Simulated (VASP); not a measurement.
A run of VASP 6.6.1 is set up as follows.

INCAR

```
PREC = Accurate ; ENCUT = 520
EDIFF = 1E-6 ; ISMEAR = 0
SIGMA = 0.05 ; LREAL = False
LASPH = True ; NELM = 80
ALGO = Normal ; ISIF = 2
LWAVE = False ; LCHARG = False
GGA = PS ; NBANDS = 44
```

The input KPOINTS:

```
regular mesh
0
Gamma
  9 9 3
```

Contents of POSCAR:

```
Ti4CuAg
1.0
    2.9014986421      0.0000000000      0.0000000000
    0.0000000000      2.9014986421      0.0000000000
    0.0000000000      0.0000000000     11.1971345090
Ti Cu Ag
4 1 1
Direct
    0.5000000000      0.5000000000      0.1808336890
    0.0000000000      0.0000000000      0.6528421638
    0.0000000000      0.0000000000      0.3471578362
    0.5000000000      0.5000000000      0.8191663110
    0.5000000000      0.5000000000      0.5000000000
    0.0000000000      0.0000000000      0.0000000000
```

Potentials or basis: VASP PAW PBE potentials, release 64 (Ti_sv, Cu, Ag).

Run with:

```bash
$ cat potpaw_PBE.64/Ti_sv/POTCAR potpaw_PBE.64/Cu/POTCAR potpaw_PBE.64/Ag/POTCAR > POTCAR
$ mpirun -np 1 vasp_std > vasp.out
```

Predict the largest force.

0.037 eV/Å.

Predict the pressure.

-0.1 GPa.

What does it give for the band gap on the k mesh?

Zero (bands 35 and 36 overlap by 0.78 eV).

Forces on the atoms (eV/Å):
```
Ti   0.000  0.000  0.021
Ti   0.000  0.000  0.037
Ti   0.000  0.000 -0.037
Ti   0.000  0.000 -0.021
Cu   0.000  0.000  0.000
Ag   0.000  0.000  0.000
```

Caveat: the PAW data sets were made with another functional, which shifts forces and pressure a little.

Timing: the PBEsol single point behind this (6 atoms in its input) took 4.6 min (wall time) on one MPI rank of Intel Xeon 8259CL. The host was shared, so the time is rough.
